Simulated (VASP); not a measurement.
# SnPHO3: formation energy of a vacancy on the Sn site, part 3 of 11

Aim: the formation energy and local structure of a vacancy on the Sn site in SnPHO3. The start is a cell from a database of measured crystal structures.

VASP 6.6.1, plane waves and PAW; the level of theory is named at each step.

So far. Step 2 (Going on with the relaxation): The run ended after 3 ionic steps, 0.001 eV below its first step, once forces and stress met EDIFFG = -0.03. Step 3 (Relax the host again, on a new basis): The start already met the threshold, so nothing moved.

### 4. Screening in the host

Level of this step: PBE; plane waves and PAW (Sn, P, O, H) (VASP).

Charged cells interact with their images through the host's screening, so the correction needs its dielectric constant.

INCAR

```
SYSTEM = SnPHO3
PREC = Accurate
ENCUT = 400
EDIFF = 1E-08
NELM = 120
ISMEAR = 0
SIGMA = 0.05
LREAL = .FALSE.
ALGO = Normal
GGA = PE
NBANDS = 40
LWAVE = .FALSE.
LCHARG = .FALSE.
KPAR = 4
LEPSILON = .TRUE.
IBRION = 8
NSW = 1
```

POSCAR

```
SnPHO3
1.0
    3.6147155195     -6.4159571026      0.0421523445
    3.6147155195      6.4159571026      0.0421523445
   -2.4094957354      0.0000000000      4.1546633937
Sn P O H
2 2 6 2
Direct
    0.9788492551      0.2596444239      0.5894052668
    0.2596444239      0.9788492551      0.0894052668
    0.3542087327      0.6350912921      0.3855325193
    0.6350912921      0.3542087327      0.8855325193
    0.2034608402      0.5950686064      0.5736526019
    0.5950686064      0.2034608402      0.0736526019
    0.4269757330      0.8542924035      0.3270480351
    0.8542924035      0.4269757330      0.8270480351
    0.2398534359      0.4086556293      0.0831607854
    0.4086556293      0.2398534359      0.5831607854
    0.5700941596      0.6930854885      0.5843307916
    0.6930854885      0.5700941596      0.0843307916
```

KPOINTS

```
Automatic mesh
0
Gamma
4 4 6
0 0 0
```

PAW data sets: Sn, P, O and H (PBE family, release 64).

Launch:

```bash
> mpirun -np 4 vasp_std
```

The program printed:

```text
[... set-up lines as in an earlier step ...]
 entering main loop
       N       E                     dE             d eps       ncg     rms          rms(c)
DAV:   1     0.311313347059E+03    0.31131E+03   -0.23191E+04  2728   0.998E+02
DAV:   2    -0.526814443113E+02   -0.36399E+03   -0.35278E+03  3408   0.252E+02
DAV:   3    -0.827871823249E+02   -0.30106E+02   -0.29850E+02  3264   0.795E+01
DAV:   4    -0.833187145711E+02   -0.53153E+00   -0.53003E+00  3568   0.107E+01
DAV:   5    -0.833272358376E+02   -0.85213E-02   -0.85177E-02  3304   0.133E+00    0.288E+01
DAV:   6    -0.737240167096E+02    0.96032E+01   -0.37598E+01  3064   0.310E+01    0.159E+01
DAV:   7    -0.735931163286E+02    0.13090E+00   -0.20574E+00  3272   0.701E+00    0.524E+00
DAV:   8    -0.735043640708E+02    0.88752E-01   -0.22485E-01  3560   0.258E+00    0.184E+00
DAV:   9    -0.734970453207E+02    0.73188E-02   -0.55706E-02  3480   0.126E+00    0.291E-01
DAV:  10    -0.734987955317E+02   -0.17502E-02   -0.42414E-03  3256   0.398E-01    0.138E-01
DAV:  11    -0.734994566199E+02   -0.66109E-03   -0.12015E-03  3392   0.170E-01    0.100E-01
DAV:  12    -0.734996981430E+02   -0.24152E-03   -0.46038E-04  3248   0.140E-01    0.404E-02
DAV:  13    -0.734997548887E+02   -0.56746E-04   -0.12806E-04  3304   0.753E-02    0.181E-02
DAV:  14    -0.734997600532E+02   -0.51644E-05   -0.31208E-05  3480   0.286E-02    0.842E-03
DAV:  15    -0.734997643553E+02   -0.43021E-05   -0.59131E-06  3264   0.142E-02    0.416E-03
DAV:  16    -0.734997650664E+02   -0.71116E-06   -0.17243E-06  3264   0.637E-03    0.167E-03
DAV:  17    -0.734997651511E+02   -0.84607E-07   -0.25695E-07  3440   0.306E-03    0.781E-04
DAV:  18    -0.734997652182E+02   -0.67113E-07   -0.62055E-08  3304   0.124E-03    0.491E-04
DAV:  19    -0.734997652226E+02   -0.44665E-08   -0.87362E-09  2448   0.539E-04
   1 F= -.73499765E+02 E0= -.73499765E+02  d E =-.163255E-14
 Linear response reoptimize wavefunctions to high precision
DAV:   1    -0.734997652213E+02    0.13633E-08   -0.23819E-09  2208   0.265E-04
DAV:   2    -0.734997652213E+02    0.77307E-11   -0.42755E-10  2168   0.105E-04
 Linear response G [H, r] |phi>, progress :
  Direction:   1
       N       E                     dE             d eps       ncg     rms
 LRF_COMMUTATOR internal error: the vector H(1)-e(1) S(1) |phi(0)> is not orthog
 onal to |phi(0)> (1.498297678145383E-004,1.266348137463069E-015)
 LRF_COMMUTATOR internal error: the vector H(1)-e(1) S(1) |phi(0)> is not orthog
 onal to |phi(0)> (1.490350183208158E-004,-2.706168622523819E-016)
 LRF_COMMUTATOR internal error: the vector H(1)-e(1) S(1) |phi(0)> is not orthog
 LRF_COMMUTATOR internal error: the vector H(1)-e(1) S(1) |phi(0)> is not orthog
 onal to |phi(0)> (1.023279960017977E-004,-1.705233176885201E-015)
 onal to |phi(0)> (1.003707541259230E-004,3.511947625453536E-015)
 LRF_COMMUTATOR internal error: the vector H(1)-e(1) S(1) |phi(0)> is not orthog
 onal to |phi(0)> (1.417537138909096E-004,1.137111238502797E-015)
 LRF_COMMUTATOR internal error: the vector H(1)-e(1) S(1) |phi(0)> is not orthog
 onal to |phi(0)> (1.429435157564579E-004,-2.137179322403426E-015)
 LRF_COMMUTATOR internal error: the vector H(1)-e(1) S(1) |phi(0)> is not orthog
 onal to |phi(0)> (-1.082571251389134E-004,-2.010052929694175E-014)
 LRF_COMMUTATOR internal error: the vector H(1)-e(1) S(1) |phi(0)> is not orthog
 onal to |phi(0)> (-1.199525990194100E-004,-1.093265903912816E-014)
 LRF_COMMUTATOR internal error: the vector H(1)-e(1) S(1) |phi(0)> is not orthog
 onal to |phi(0)> (-1.779359275822512E-004,6.002143226879753E-016)
 LRF_COMMUTATOR internal error: the vector H(1)-e(1) S(1) |phi(0)> is not orthog
 onal to |phi(0)> (1.063334073915477E-004,1.017632159094894E-015)
 LRF_COMMUTATOR internal error: the vector H(1)-e(1) S(1) |phi(0)> is not orthog
 onal to |phi(0)> (1.277251794102180E-004,3.715777685542321E-015)
 LRF_COMMUTATOR internal error: the vector H(1)-e(1) S(1) |phi(0)> is not orthog
 onal to |phi(0)> (1.410154391116858E-004,6.368169880310859E-015)
 LRF_COMMUTATOR internal error: the vector H(1)-e(1) S(1) |phi(0)> is not orthog
 onal to |phi(0)> (1.264995543612887E-004,2.110122685640084E-015)
 LRF_COMMUTATOR internal error: the vector H(1)-e(1) S(1) |phi(0)> is not orthog
 onal to |phi(0)> (1.371680122112008E-004,5.464378949326942E-017)
 LRF_COMMUTATOR internal error: the vector H(1)-e(1) S(1) |phi(0)> is not orthog
 onal to |phi(0)> (-1.128033714851073E-004,-2.233597853763505E-014)
 LRF_COMMUTATOR internal error: the vector H(1)-e(1) S(1) |phi(0)> is not orthog
 onal to |phi(0)> (-1.282148050822385E-004,-8.285039321265231E-015)
 LRF_COMMUTATOR internal error: the vector H(1)-e(1) S(1) |phi(0)> is not orthog
 onal to |phi(0)> (-1.000283443689473E-004,1.087324674742263E-014)
 LRF_COMMUTATOR internal error: the vector H(1)-e(1) S(1) |phi(0)> is not orthog
 onal to |phi(0)> (1.366813318259760E-004,-1.625435896990268E-015)
 LRF_COMMUTATOR internal error: the vector H(1)-e(1) S(1) |phi(0)> is not orthog
 onal to |phi(0)> (1.432335490947484E-004,-4.567960593115927E-015)
 LRF_COMMUTATOR internal error: the vector H(1)-e(1) S(1) |phi(0)> is not orthog
 onal to |phi(0)> (1.433726513320292E-004,1.377370439925585E-015)
 LRF_COMMUTATOR internal error: the vector H(1)-e(1) S(1) |phi(0)> is not orthog
 onal to |phi(0)> (1.194102075744137E-004,-3.427866498877378E-015)
 LRF_COMMUTATOR internal error: the vector H(1)-e(1) S(1) |phi(0)> is not orthog
 onal to |phi(0)> (1.328226623050349E-004,-1.687235420821942E-015)
 LRF_COMMUTATOR internal error: the vector H(1)-e(1) S(1) |phi(0)> is not orthog
 onal to |phi(0)> (-1.030897960271407E-004,-5.656933255160368E-015)
 LRF_COMMUTATOR internal error: the vector H(1)-e(1) S(1) |phi(0)> is not orthog
 onal to |phi(0)> (-1.111237603823485E-004,-3.629258352177978E-015)
 LRF_COMMUTATOR internal error: the vector H(1)-e(1) S(1) |phi(0)> is not orthog
 onal to |phi(0)> (-1.627808082462478E-004,-3.352961989262316E-015)
 LRF_COMMUTATOR internal error: the vector H(1)-e(1) S(1) |phi(0)> is not orthog
 onal to |phi(0)> (1.344725565529392E-004,2.633310236532793E-015)
 LRF_COMMUTATOR internal error: the vector H(1)-e(1) S(1) |phi(0)> is not orthog
 onal to |phi(0)> (1.336133138339669E-004,-5.204170427930421E-016)
 LRF_COMMUTATOR internal error: the vector H(1)-e(1) S(1) |phi(0)> is not orthog
 onal to |phi(0)> (1.186947221734485E-004,-1.030400696266477E-015)
 LRF_COMMUTATOR internal error: the vector H(1)-e(1) S(1) |phi(0)> is not orthog
 onal to |phi(0)> (1.063343170303044E-004,1.353084311261910E-016)
 LRF_COMMUTATOR internal error: the vector H(1)-e(1) S(1) |phi(0)> is not orthog
 onal to |phi(0)> (1.035732589526189E-004,-1.236857838371463E-015)
[...]
RMM:   6    -0.372162351062E+00    0.77563E-04   -0.10667E-05  7442   0.124E-02    0.302E-03
RMM:   7    -0.372184749479E+00   -0.22398E-04   -0.16799E-07  7874   0.264E-03    0.160E-03
RMM:   8    -0.372184756234E+00   -0.67553E-08   -0.58896E-08  7556   0.129E-03    0.493E-04
 first order change of Fermi-energy   0.22954E+00
 force on displaced ion       9 direction 1 :  -8.261  -4.732  -9.147
 Born effective charge ion    9 direction 1 :  -1.129  -0.230  -0.384
 Linear response progress:
  Degree of freedom:  14/ 18
       N       E                     dE             d eps       ncg     rms          rms(c)
RMM:   1    -0.380065447988E+00   -0.38007E+00    0.32538E-01  8483   0.273E+00
RMM:   2    -0.369679652821E+00    0.10386E-01   -0.11195E-02  6647   0.452E-01    0.303E-01
RMM:   3    -0.370592204308E+00   -0.91255E-03   -0.24852E-03  7135   0.198E-01    0.159E-01
RMM:   4    -0.371657445731E+00   -0.10652E-02   -0.35635E-04  6838   0.772E-02    0.690E-02
RMM:   5    -0.372354238813E+00   -0.69679E-03   -0.13712E-04  7582   0.422E-02    0.173E-02
RMM:   6    -0.372295758016E+00    0.58481E-04   -0.13558E-05  7687   0.144E-02    0.431E-03
RMM:   7    -0.372283872918E+00    0.11885E-04   -0.81729E-07  7862   0.366E-03    0.161E-03
RMM:   8    -0.372279785969E+00    0.40869E-05   -0.19812E-07  7741   0.138E-03    0.433E-04
RMM:   9    -0.372282022783E+00   -0.22368E-05   -0.39002E-08  7875   0.417E-04    0.165E-04
RMM:  10    -0.372282681474E+00   -0.65869E-06   -0.29226E-08  7692   0.249E-04    0.865E-05
RMM:  11    -0.372282554856E+00    0.12662E-06   -0.23820E-08  7965   0.113E-04    0.190E-05
RMM:  12    -0.372282568726E+00   -0.13870E-07   -0.21872E-08  8029   0.715E-05    0.772E-06
RMM:  13    -0.372282561486E+00    0.72403E-08   -0.28165E-08  8433   0.604E-05    0.408E-06
 first order change of Fermi-energy   0.51420E+00
 force on displaced ion       9 direction 2 :  -4.724 -12.749 -10.746
 Born effective charge ion    9 direction 2 :  -0.196  -1.410  -0.354
 Linear response progress:
  Degree of freedom:  15/ 18
       N       E                     dE             d eps       ncg     rms          rms(c)
RMM:   1    -0.385470903081E+00   -0.38547E+00    0.46073E-01  8570   0.293E+00
RMM:   2    -0.369078484369E+00    0.16392E-01   -0.16840E-02  6664   0.564E-01    0.462E-01
RMM:   3    -0.369600861803E+00   -0.52238E-03   -0.39001E-03  7408   0.242E-01    0.257E-01
RMM:   4    -0.370964362766E+00   -0.13635E-02   -0.10324E-03  7173   0.123E-01    0.964E-02
RMM:   5    -0.371511842563E+00   -0.54748E-03   -0.14810E-04  7856   0.438E-02    0.261E-02
RMM:   6    -0.371360374549E+00    0.15147E-03   -0.32275E-05  7440   0.200E-02    0.519E-03
RMM:   7    -0.371367175978E+00   -0.68014E-05   -0.44501E-07  7820   0.414E-03    0.264E-03
RMM:   8    -0.371361136213E+00    0.60398E-05    0.10457E-07  7534   0.212E-03    0.963E-04
RMM:   9    -0.371361425818E+00   -0.28961E-06   -0.67051E-08  7778   0.923E-04    0.247E-04
RMM:  10    -0.371362741903E+00   -0.13161E-05    0.35419E-08  7477   0.359E-04    0.150E-04
RMM:  11    -0.371362948676E+00   -0.20677E-06    0.52145E-08  7881   0.123E-04    0.411E-05
RMM:  12    -0.371362964015E+00   -0.15340E-07    0.55990E-08  7940   0.754E-05    0.129E-05
RMM:  13    -0.371363012479E+00   -0.48463E-07    0.65963E-08  8183   0.535E-05    0.758E-06
RMM:  14    -0.371363003844E+00    0.86349E-08    0.90265E-08  8399   0.487E-05    0.206E-06
 first order change of Fermi-energy   0.59187E+00
 force on displaced ion       9 direction 3 :  -9.146 -10.753 -30.844
 Born effective charge ion    9 direction 3 :  -0.362  -0.262  -3.011
 Linear response progress:
  Degree of freedom:  16/ 18
       N       E                     dE             d eps       ncg     rms          rms(c)
RMM:   1    -0.183009059572E-01   -0.18301E-01   -0.18964E-02  8504   0.428E-01
RMM:   2    -0.171274954436E-01    0.11734E-02   -0.54488E-04  7307   0.890E-02    0.127E-01
RMM:   3    -0.173244982952E-01   -0.19700E-03   -0.14945E-04  7268   0.423E-02    0.722E-02
RMM:   4    -0.178389725072E-01   -0.51447E-03   -0.12214E-04  7252   0.376E-02    0.154E-02
RMM:   5    -0.179299706113E-01   -0.90998E-04   -0.32339E-06  7617   0.881E-03    0.587E-03
RMM:   6    -0.179481721269E-01   -0.18202E-04   -0.13457E-06  7647   0.400E-03    0.119E-03
RMM:   7    -0.179516675673E-01   -0.34954E-05   -0.80319E-08  7836   0.922E-04    0.480E-04
RMM:   8    -0.179512005652E-01    0.46700E-06   -0.38082E-08  7585   0.457E-04    0.131E-04
RMM:   9    -0.179511886390E-01    0.11926E-07   -0.78718E-09  7682   0.142E-04    0.530E-05
RMM:  10    -0.179510577962E-01    0.13084E-06   -0.27188E-09  7809   0.679E-05    0.187E-05
RMM:  11    -0.179509998652E-01    0.57931E-07   -0.34865E-09  7898   0.321E-05    0.111E-05
RMM:  12    -0.179509881166E-01    0.11749E-07   -0.60376E-09  7877   0.251E-05    0.278E-06
RMM:  13    -0.179509829214E-01    0.51952E-08   -0.27330E-08  8039   0.182E-05    0.116E-06
 first order change of Fermi-energy  -0.43110E+00
 force on displaced ion      11 direction 1 :  -5.484   4.460  -3.708
 Born effective charge ion   11 direction 1 :  -0.307  -0.006  -0.016
 Linear response progress:
  Degree of freedom:  17/ 18
       N       E                     dE             d eps       ncg     rms          rms(c)
RMM:   1    -0.208436964041E-01   -0.20844E-01   -0.26289E-02 10496   0.469E-01
RMM:   2    -0.176014446443E-01    0.32423E-02   -0.10858E-03  7354   0.130E-01    0.149E-01
RMM:   3    -0.177828011734E-01   -0.18136E-03   -0.23054E-04  7411   0.490E-02    0.858E-02
RMM:   4    -0.183760555779E-01   -0.59325E-03   -0.19279E-04  7384   0.440E-02    0.197E-02
RMM:   5    -0.184463135918E-01   -0.70258E-04   -0.53331E-06  7532   0.102E-02    0.738E-03
RMM:   6    -0.184667682571E-01   -0.20455E-04   -0.79267E-07  7622   0.404E-03    0.140E-03
RMM:   7    -0.184673441868E-01   -0.57593E-06   -0.80799E-08  7711   0.121E-03    0.538E-04
RMM:   8    -0.184689069858E-01   -0.15628E-05    0.83012E-09  7332   0.603E-04    0.199E-04
RMM:   9    -0.184692079321E-01   -0.30095E-06    0.37986E-09  7443   0.243E-04    0.665E-05
RMM:  10    -0.184689756566E-01    0.23228E-06   -0.41785E-10  7689   0.882E-05    0.326E-05
RMM:  11    -0.184689233563E-01    0.52300E-07   -0.46677E-12  7678   0.445E-05    0.174E-05
RMM:  12    -0.184689202226E-01    0.31338E-08   -0.91695E-10  7707   0.320E-05    0.422E-06
 first order change of Fermi-energy   0.37216E-01
 force on displaced ion      11 direction 2 :   4.460 -12.345   7.542
 Born effective charge ion   11 direction 2 :   0.061  -0.288   0.005
 Linear response progress:
  Degree of freedom:  18/ 18
       N       E                     dE             d eps       ncg     rms          rms(c)
RMM:   1    -0.194811812780E-01   -0.19481E-01   -0.21040E-02  9647   0.452E-01
RMM:   2    -0.173683126061E-01    0.21129E-02   -0.88019E-04  7284   0.115E-01    0.140E-01
RMM:   3    -0.175532346675E-01   -0.18492E-03   -0.19246E-04  7302   0.473E-02    0.807E-02
RMM:   4    -0.181091761271E-01   -0.55594E-03   -0.16260E-04  7305   0.426E-02    0.189E-02
RMM:   5    -0.181952923016E-01   -0.86116E-04   -0.55693E-06  7577   0.100E-02    0.760E-03
RMM:   6    -0.182151266993E-01   -0.19834E-04   -0.14386E-06  7650   0.444E-03    0.133E-03
RMM:   7    -0.182180659874E-01   -0.29393E-05   -0.47473E-08  7812   0.108E-03    0.511E-04
RMM:   8    -0.182182498906E-01   -0.18390E-06   -0.11343E-08  7455   0.552E-04    0.164E-04
RMM:   9    -0.182184481006E-01   -0.19821E-06   -0.70144E-09  7659   0.190E-04    0.608E-05
RMM:  10    -0.182182705517E-01    0.17755E-06   -0.61900E-10  7851   0.683E-05    0.224E-05
RMM:  11    -0.182181904519E-01    0.80100E-07    0.41101E-10  7713   0.352E-05    0.136E-05
RMM:  12    -0.182181745405E-01    0.15911E-07   -0.53019E-09  7767   0.265E-05    0.322E-06
RMM:  13    -0.182181743158E-01    0.22465E-09   -0.21897E-08  8061   0.172E-05    0.125E-06
 first order change of Fermi-energy  -0.27166E+00
 force on displaced ion      11 direction 3 :  -3.707   7.542  -9.385
 Born effective charge ion   11 direction 3 :  -0.016   0.090  -0.337
 Born effective charges drift removed
 Linear response finished
```

Run time: 20 min. Hardware: 4 MPI ranks of Intel Xeon 6975P-C (Granite Rapids), shared host; peak memory 3.5 GiB.

[end of part 3 of 11]

[Lines on the potential files, build, host, timing and source positions are cut from VASP's logs without a mark.]

[Logs are printed without paths, hosts, clocks, repeated set-up lines and the standing remarks that a program may print on its own settings, such as how far it seeks lower states.]

[Hosts, paths, dates, database ids (printed as entryN), source tags and the programs' standing remarks are cut or masked in the printed files.]

[In band tables of VASP the shares of atoms and orbitals are scaled to a sum of 1 inside the atoms' spheres.]

[Runs that stopped without an error message from VASP are left out.]
